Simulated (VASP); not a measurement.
# LuZn in VASP: notebook

The runs below take LuZn through single point, with LDA.

All numbers are computed with VASP 6.6.1; they aren't measurements. Logs are shortened: lines on timing, memory, paths and dates and some standing lists are left out, and cuts for length are marked.

### 1 The cell of the first run

The structure is cubic, space group Pm-3m (No. 221). Conventional cell: a = 3.491 Å, b = 3.491 Å, c = 3.491 Å, α = 90.00°, β = 90.00°, γ = 90.00°. Within 4.0 Å of Lu (site symmetry m-3m) lie 8 Zn at 3.02 Å and 6 Lu at 3.49 Å. Zn (site symmetry m-3m) has 8 Lu at 3.02 Å and 6 Zn at 3.49 Å within 4.0 Å.

### 2 Single point, LDA

Input file INCAR:

```
SYSTEM = LuZn
  PREC = Accurate
  ENCUT = 520
  EDIFF = 1E-6
  ISMEAR = -1
  SIGMA = 0.05
  LREAL = .FALSE.
  LASPH = .TRUE.
  NELM = 100
  ALGO = Normal
  ISIF = 2
  LWAVE = .FALSE.
  LCHARG = .TRUE.
  GGA = CA
  LELF = .TRUE.
  LVHAR = .TRUE.
  NBANDS = 26
```

Input file KPOINTS:

```
regular mesh
0
G
  10 10 10
  0 0 0
```

Input file POSCAR:

```
LuZn
1.0
    3.4910000000      0.0000000000      0.0000000000
    0.0000000000      3.4910000000      0.0000000000
    0.0000000000      0.0000000000      3.4910000000
Lu Zn
1 1
Direct
    0.0000000000      0.0000000000      0.0000000000
    0.5000000000      0.5000000000      0.5000000000
```

Potentials or basis: VASP PAW PBE potentials, release 64 (Lu, Zn).

On the command line:

```bash
$ cat potpaw_PBE.64/Lu/POTCAR potpaw_PBE.64/Zn/POTCAR > POTCAR
$ mpirun -np 1 vasp_std > vasp.out
```

OUTCAR:

```text
SYSTEM = LuZn
   PREC = Accurate
   ENCUT = 520
   EDIFF = 1E-6
   ISMEAR = -1
   LREAL = .FALSE.
   LASPH = .TRUE.
   NELM = 100
   ISIF = 2
   GGA = CA

 ion  position               nearest neighbor table
   1  0.000  0.000  0.000-   2 3.02   2 3.02   2 3.02   2 3.02   2 3.02   2 3.02   2 3.02   2 3.02

   2  0.500  0.500  0.500-   1 3.02   1 3.02   1 3.02   1 3.02   1 3.02   1 3.02   1 3.02   1 3.02

  LATTYP: Found a simple cubic cell.
 ALAT       =     3.4910000000

  Lattice vectors:

 A1 = (   3.4910000000,   0.0000000000,   0.0000000000)
 A2 = (   0.0000000000,   3.4910000000,   0.0000000000)
 A3 = (   0.0000000000,   0.0000000000,   3.4910000000)

Analysis of symmetry for initial positions (statically):
=====================================================================
 Subroutine PRICEL returns:
 Original cell was already a primitive cell.

 Routine SETGRP: Setting up the symmetry group for a
 simple cubic supercell.

 Subroutine GETGRP returns: Found 48 space group operations
 (whereof 48 operations were pure point group operations)
 out of a pool of 48 trial point group operations.

The static configuration has the point symmetry O_h .

Analysis of symmetry for dynamics (positions and initial velocities):
=====================================================================
 Subroutine PRICEL returns:
 Original cell was already a primitive cell.

 Routine SETGRP: Setting up the symmetry group for a
 simple cubic supercell.

 Subroutine GETGRP returns: Found 48 space group operations
 (whereof 48 operations were pure point group operations)
 out of a pool of 48 trial point group operations.

The dynamic configuration has the point symmetry O_h .

 Subroutine INISYM returns: Found 48 space group operations
 (whereof 48 operations are pure point group operations),
 and found     1 'primitive' translations

----------------------------------------------------------------------------------------

                                     Primitive cell

  volume of cell :      42.5451

  direct lattice vectors                    reciprocal lattice vectors
     3.491000000  0.000000000  0.000000000     0.286450874  0.000000000  0.000000000
     0.000000000  3.491000000  0.000000000     0.000000000  0.286450874  0.000000000
[... 68 lines left out ...]
   number of dos      NEDOS =    301   number of ions     NIONS =      2
   total plane-waves  NPLWV =  21952
   dimension x,y,z NGX =    28 NGY =   28 NGZ =   28
   dimension x,y,z NGXF=    56 NGYF=   56 NGZF=   56
   ions per type =               1   1
   NGX,Y,Z   is equivalent  to a cutoff of  13.33, 13.33, 13.33 a.u.
   NGXF,Y,Z  is equivalent  to a cutoff of  26.67, 26.67, 26.67 a.u.
 SYSTEM =  LuZn
   PREC   = accura    normal or accurate (medium, high low for compatibility)
   ISTART =      0    job   : 0-new  1-cont  2-samecut
   ICHARG =      2    charge: 1-file 2-atom 10-const
   ISPIN  =      1    spin polarized calculation?
   LNONCOLLINEAR =      F non collinear calculations
   LSORBIT =      F    spin-orbit coupling
   LASPH  =      T    aspherical Exc in radial PAW
   ENCUT  =  520.0 eV  38.22 Ry    6.18 a.u.   6.49  6.49  6.49*2*pi/ulx,y,z
   NELM   =    100;   NELMIN=  2; NELMDL= -5     # of ELM steps
   EDIFF  = 0.1E-05   stopping-criterion for ELM
   LREAL  =      F    real-space projection
[... 7 lines left out ...]
   TEBEG  =    0.0;   TEEND  =   0.0 temperature during run
   PSTRESS=    0.0 pullay stress
   NELECT =      37.0000    total number of electrons
   NUPDOWN=      -1.0000    fix difference up-down
   EMIN   =  10.00;   EMAX   =-10.00  energy-range for DOS
   EFERMI =   0.00;   METHOD = LEGACY
   ISMEAR =    -1;   SIGMA  =   0.05  broadening in eV -4-tet -1-fermi 0-gaus
   EFERMI_NEDOS =   21; number of points for ismear=-14 and -15
   IALGO  =     38    algorithm
   IMIX   =      4    mixing-type and parameters
     AMIX     =   0.40;   BMIX     =  1.00
     AMIX_MAG =   1.60;   BMIX_MAG =  1.00
  volume/ion in A,a.u.               =      21.27       143.55
  Fermi-wavevector in a.u.,A,eV,Ry     =   1.562640  2.952961 33.223294  2.441843
  Thomas-Fermi vector in A             =   2.665529
   LORBIT       =      0    0 simple, 1 ext, 2 COOP (PROOUT), +10 PAW based schemes
   GGA     = CA    functional components
   LHFCALC =     F    Hartree Fock is set to
   AEXX    =    0.0000 exact exchange contribution
   IVDW    =     0    specifies the selected vdW correction
   LEPSILON=     F    determine dielectric tensor
   LRPA    =     F    only Hartree local field effects (RPA)
 non-spin polarized calculation
  energy-cutoff  :      520.00
  volume of cell :       42.55
 maximum number of plane-waves:      1189
 NGX is ok and might be reduce to    28
   NGX = 13   NGY = 13   NGZ = 13

 number of electron      37.0000012 magnetization

 Free energy of the ion-electron system (eV)
  ---------------------------------------------------
  ext. energy  EPLUGINS =         0.00000000
  ---------------------------------------------------
  free energy    TOTEN  =        -7.69981922 eV

  energy without entropy =       -7.68356377  energy(sigma->0) =       -7.69169149

 E-fermi :   2.3089     XC(G=0): -11.5225

 val. band max:        2.3084077406   @ k =   0.2000   0.2000   0.2000
 cond. band min:       2.3244365104   @ k =   0.5000   0.3000   0.1000
 fundamental gap:      0.0160287698
 Fermi energy:         2.3088805857

 k-point     1 :       0.0000    0.0000    0.0000
  band No.  band energies     occupation
      1     -53.8101      2.00000
      2     -24.5593      2.00000
      3     -24.5593      2.00000
      4     -24.5593      2.00000
      5      -5.5485      2.00000
      6      -4.9564      2.00000
[... 685 lines left out ...]
     25      10.7417      0.00000
     26      12.5923      0.00000

 [... further k-points ...]
[... 5 lines left out ...]
  --------------------------------------------------------------------------------------
  -------------------------------------------------------------------------------------
  Total       -1.6156076     -1.6156076     -1.6156076     -0.0000000      0.0000000     -0.0000000
  in kB      -60.8410796    -60.8410796    -60.8410796     -0.0000000      0.0000000     -0.0000000
  external PRESSURE =     -60.8410796 kB  Pullay stress =       0.0000000 kB

 VOLUME and BASIS-vectors are now :
 -----------------------------------------------------------------------------
  energy-cutoff  :      520.00
  volume of cell :       42.55
      direct lattice vectors                 reciprocal lattice vectors
     3.491000000  0.000000000  0.000000000     0.286450874  0.000000000  0.000000000
     0.000000000  3.491000000  0.000000000     0.000000000  0.286450874  0.000000000
     0.000000000  0.000000000  3.491000000     0.000000000  0.000000000  0.286450874

 POSITION                                       TOTAL-FORCE (eV/Angst)
 -----------------------------------------------------------------------------------
      0.00000      0.00000      0.00000         0.000000      0.000000      0.000000
      1.74550      1.74550      1.74550         0.000000      0.000000      0.000000
 -----------------------------------------------------------------------------------
    total drift:                               -0.000000      0.000000      0.000000

  FREE ENERGIE OF THE ION-ELECTRON SYSTEM (eV)
  ---------------------------------------------------
  free  energy   TOTEN  =        -7.6998192179 eV

  energy  without entropy=       -7.6835637650  energy(sigma->0) =       -7.69169149
```

OSZICAR:

```text
N       E                     dE             d eps       ncg     rms          rms(c)
DAV:   1     0.173791549527E+03    0.17379E+03   -0.15496E+04  3778   0.458E+03
DAV:   2     0.700735554298E+01   -0.16678E+03   -0.16235E+03  3026   0.434E+02
DAV:   3    -0.760932189865E+01   -0.14617E+02   -0.14436E+02  3218   0.105E+02
DAV:   4    -0.811387743138E+01   -0.50456E+00   -0.50149E+00  4040   0.175E+01
DAV:   5    -0.812293799993E+01   -0.90606E-02   -0.90510E-02  3516   0.236E+00    0.545E+00
DAV:   6    -0.775118584668E+01    0.37175E+00   -0.18287E+00  3850   0.226E+01    0.273E+00
DAV:   7    -0.771192669055E+01    0.39259E-01   -0.21637E-01  3578   0.712E+00    0.109E+00
DAV:   8    -0.770062339216E+01    0.11303E-01   -0.31342E-02  4054   0.175E+00    0.179E-01
DAV:   9    -0.769979808218E+01    0.82531E-03   -0.19651E-03  4428   0.702E-01    0.729E-02
DAV:  10    -0.769982319232E+01   -0.25110E-04   -0.30472E-04  3576   0.198E-01    0.170E-02
DAV:  11    -0.769981931597E+01    0.38763E-05   -0.45648E-05  4152   0.119E-01    0.444E-03
DAV:  12    -0.769981921795E+01    0.98022E-07   -0.46618E-06  3220   0.222E-02
   1 F= -.76998192E+01 E0= -.76916915E+01  d E =-.162555E-01
```

stdout:

```text
POSCAR found type information on POSCAR LuZn
 POSCAR found :  2 types and       2 ions
 scaLAPACK will be used
 -----------------------------------------------------------------------------
|                                                                             |
|                                                                             |
|     You enforced a specific xc type in the INCAR file but a different       |
|     I HOPE YOU KNOW WHAT YOU ARE DOING!                                     |
|                                                                             |
 -----------------------------------------------------------------------------

 LDA part: xc-table for (Slater(with rela. corr.)+CA(PZ))
 , standard interpolation
 POSCAR, INCAR and KPOINTS ok, starting setup
 FFT: planning ... GRIDC
 FFT: planning ... GRID_SOFT
 FFT: planning ... GRID
 WAVECAR not read
 entering main loop
```

Run time: 87 s. Hardware: 1 thread of Intel Xeon 8259CL, shared host; peak memory 0.2 GiB.

What came out:

* Free energy: -7.6998 eV
* Pressure: -6.1 GPa
* Band gap on the k mesh: zero (an odd number of electrons rules out a gap without spin polarisation)

Caveat: the cell stands under tension; the PAW data sets were made with another functional, which shifts forces and pressure a little; spin-orbit coupling is left out, which moves the levels of the heavy elements.

### 3 Single point, LDA

Input file INCAR:

```
SYSTEM = LuZn
PREC     = Accurate       ! precision mode
ENCUT    = 520            ! plane-wave cutoff, eV
EDIFF    = 1E-6           ! SCF threshold, eV
ISMEAR   = -1             ! smearing method
SIGMA    = 0.05           ! smearing width, eV
LREAL    = .False.        ! projectors in reciprocal space
LASPH    = .True.         ! aspherical terms in the spheres
NELM     = 100            ! most SCF steps
ALGO     = Normal         ! electronic algorithm
ISIF     = 2              ! what is computed and relaxed
LWAVE    = .False.        ! write WAVECAR
LCHARG   = .False.        ! write CHGCAR
GGA      = CA             ! functional
NBANDS   = 26             ! bands
```

Input file KPOINTS:

```
Automatic mesh
0
Gamma
  10 10 10
  0 0 0
```

Input file POSCAR:

```
LuZn
1.0
    3.4910000000     -0.0436375000     -0.0436375000
   -0.0436375000      3.4910000000     -0.0436375000
   -0.0436375000     -0.0436375000      3.4910000000
Lu Zn
1 1
Direct
    0.0000000000      0.0000000000      0.0000000000
    0.5000000000      0.5000000000      0.5000000000
```

Potentials or basis: VASP PAW PBE potentials, release 64 (Lu, Zn).

On the command line:

```bash
$ cat potpaw_PBE.64/Lu/POTCAR potpaw_PBE.64/Zn/POTCAR > POTCAR
$ mpirun -np 1 vasp_std > vasp.out
```

OUTCAR:

```text
SYSTEM = LuZn
   PREC = Accurate
   ENCUT = 520
   EDIFF = 1E-6
   ISMEAR = -1
   LREAL = .False.
   LASPH = .True.
   NELM = 100
   ISIF = 2
   GGA = CA

 ion  position               nearest neighbor table
   1  0.000  0.000  0.000-   2 2.95   2 2.95   2 3.05   2 3.05   2 3.05   2 3.05   2 3.05   2 3.05

   2  0.500  0.500  0.500-   1 2.95   1 2.95   1 3.05   1 3.05   1 3.05   1 3.05   1 3.05   1 3.05

  LATTYP: Found a trigonal (rhomboedric) cell.
 ALAT       =     3.4915454261
 COS(alpha) =    -0.0248359888

  Lattice vectors:

 A1 = (   3.4910000000,  -0.0436375000,  -0.0436375000)
 A2 = (  -0.0436375000,   3.4910000000,  -0.0436375000)
 A3 = (  -0.0436375000,  -0.0436375000,   3.4910000000)

Analysis of symmetry for initial positions (statically):
=====================================================================
 Subroutine PRICEL returns:
 Original cell was already a primitive cell.

 Routine SETGRP: Setting up the symmetry group for a
 trigonal (rhombohedral) supercell.

 Subroutine GETGRP returns: Found 12 space group operations
 (whereof 12 operations were pure point group operations)
[... 154 lines left out ...]
 number of electron      37.0000013 magnetization

 Free energy of the ion-electron system (eV)
  ---------------------------------------------------
  ext. energy  EPLUGINS =         0.00000000
  ---------------------------------------------------
  free energy    TOTEN  =        -7.68855405 eV

  energy without entropy =       -7.67209685  energy(sigma->0) =       -7.68032545

 E-fermi :   2.3140     XC(G=0): -11.5241

 val. band max:        2.3042713095   @ k =  -0.3000   0.5000   0.1000
 cond. band min:       2.3146469888   @ k =   0.1000   0.0000   0.0000
 fundamental gap:      0.0103756794
 Fermi energy:         2.3140010382

 k-point     1 :       0.0000    0.0000    0.0000
  band No.  band energies     occupation
      1     -53.8040      2.00000
      2     -24.5611      2.00000
      3     -24.5503      2.00000
      4     -24.5503      2.00000
      5      -5.5499      2.00000
      6      -4.9626      2.00000
[... 685 lines left out ...]
     25      10.7908      0.00000
     26      11.7477      0.00000

 [... further k-points ...]
[... 5 lines left out ...]
  --------------------------------------------------------------------------------------
  -------------------------------------------------------------------------------------
  Total       -1.5935152     -1.5935152     -1.5935152      0.3300912      0.3300912      0.3300912
  in kB      -60.0374947    -60.0374947    -60.0374947     12.4365594     12.4365594     12.4365594
  external PRESSURE =     -60.0374947 kB  Pullay stress =       0.0000000 kB

 VOLUME and BASIS-vectors are now :
 -----------------------------------------------------------------------------
  energy-cutoff  :      520.00
  volume of cell :       42.52
      direct lattice vectors                 reciprocal lattice vectors
     3.491000000 -0.043637500 -0.043637500     0.286541551  0.003627108  0.003627108
    -0.043637500  3.491000000 -0.043637500     0.003627108  0.286541551  0.003627108
    -0.043637500 -0.043637500  3.491000000     0.003627108  0.003627108  0.286541551

 POSITION                                       TOTAL-FORCE (eV/Angst)
 -----------------------------------------------------------------------------------
      0.00000      0.00000      0.00000        -0.000000      0.000000      0.000000
      1.70186      1.70186      1.70186         0.000000     -0.000000      0.000000
 -----------------------------------------------------------------------------------
    total drift:                               -0.000000      0.000000      0.000000

  FREE ENERGIE OF THE ION-ELECTRON SYSTEM (eV)
  ---------------------------------------------------
  free  energy   TOTEN  =        -7.6885540503 eV

  energy  without entropy=       -7.6720968545  energy(sigma->0) =       -7.68032545
```

OSZICAR:

```text
N       E                     dE             d eps       ncg     rms          rms(c)
DAV:   1     0.174823562977E+03    0.17482E+03   -0.15412E+04  7810   0.456E+03
DAV:   2     0.703434567279E+01   -0.16779E+03   -0.16290E+03  6336   0.441E+02
DAV:   3    -0.760384576541E+01   -0.14638E+02   -0.14448E+02  6840   0.105E+02
DAV:   4    -0.810196502401E+01   -0.49812E+00   -0.49541E+00  8358   0.174E+01
DAV:   5    -0.811148643718E+01   -0.95214E-02   -0.95129E-02  7228   0.230E+00    0.545E+00
DAV:   6    -0.773951506305E+01    0.37197E+00   -0.18281E+00  8060   0.226E+01    0.273E+00
DAV:   7    -0.770059273423E+01    0.38922E-01   -0.21717E-01  7408   0.714E+00    0.109E+00
DAV:   8    -0.768936036748E+01    0.11232E-01   -0.31193E-02  8454   0.175E+00    0.180E-01
DAV:   9    -0.768853310371E+01    0.82726E-03   -0.19339E-03  9234   0.699E-01    0.721E-02
DAV:  10    -0.768855777795E+01   -0.24674E-04   -0.29633E-04  7474   0.195E-01    0.169E-02
DAV:  11    -0.768855421591E+01    0.35620E-05   -0.44978E-05  8700   0.119E-01    0.438E-03
DAV:  12    -0.768855405034E+01    0.16557E-06   -0.43324E-06  6636   0.217E-02
   1 F= -.76885541E+01 E0= -.76803255E+01  d E =-.164572E-01
```

stdout:

```text
POSCAR found type information on POSCAR LuZn
 POSCAR found :  2 types and       2 ions
 scaLAPACK will be used
 -----------------------------------------------------------------------------
|                                                                             |
|                                                                             |
|     You enforced a specific xc type in the INCAR file but a different       |
|     I HOPE YOU KNOW WHAT YOU ARE DOING!                                     |
|                                                                             |
 -----------------------------------------------------------------------------

 LDA part: xc-table for (Slater(with rela. corr.)+CA(PZ))
 , standard interpolation
 POSCAR, INCAR and KPOINTS ok, starting setup
 FFT: planning ... GRIDC
 FFT: planning ... GRID_SOFT
 FFT: planning ... GRID
 WAVECAR not read
 entering main loop
```

Run time: 1.8 min. Hardware: 1 thread of Intel Xeon 8259CL, shared host; peak memory 0.26 GiB.

Results:

```
Free energy            : -7.6886 eV
Pressure               : -6.0 GPa
Band gap on the k mesh : zero (an odd number of electrons rules out a gap without spin polarisation)
```

Caveat: the cell stands under tension; the PAW data sets were made with another functional, which shifts forces and pressure a little; spin-orbit coupling is left out, which moves the levels of the heavy elements.

(Continued in part 2 of 2.)
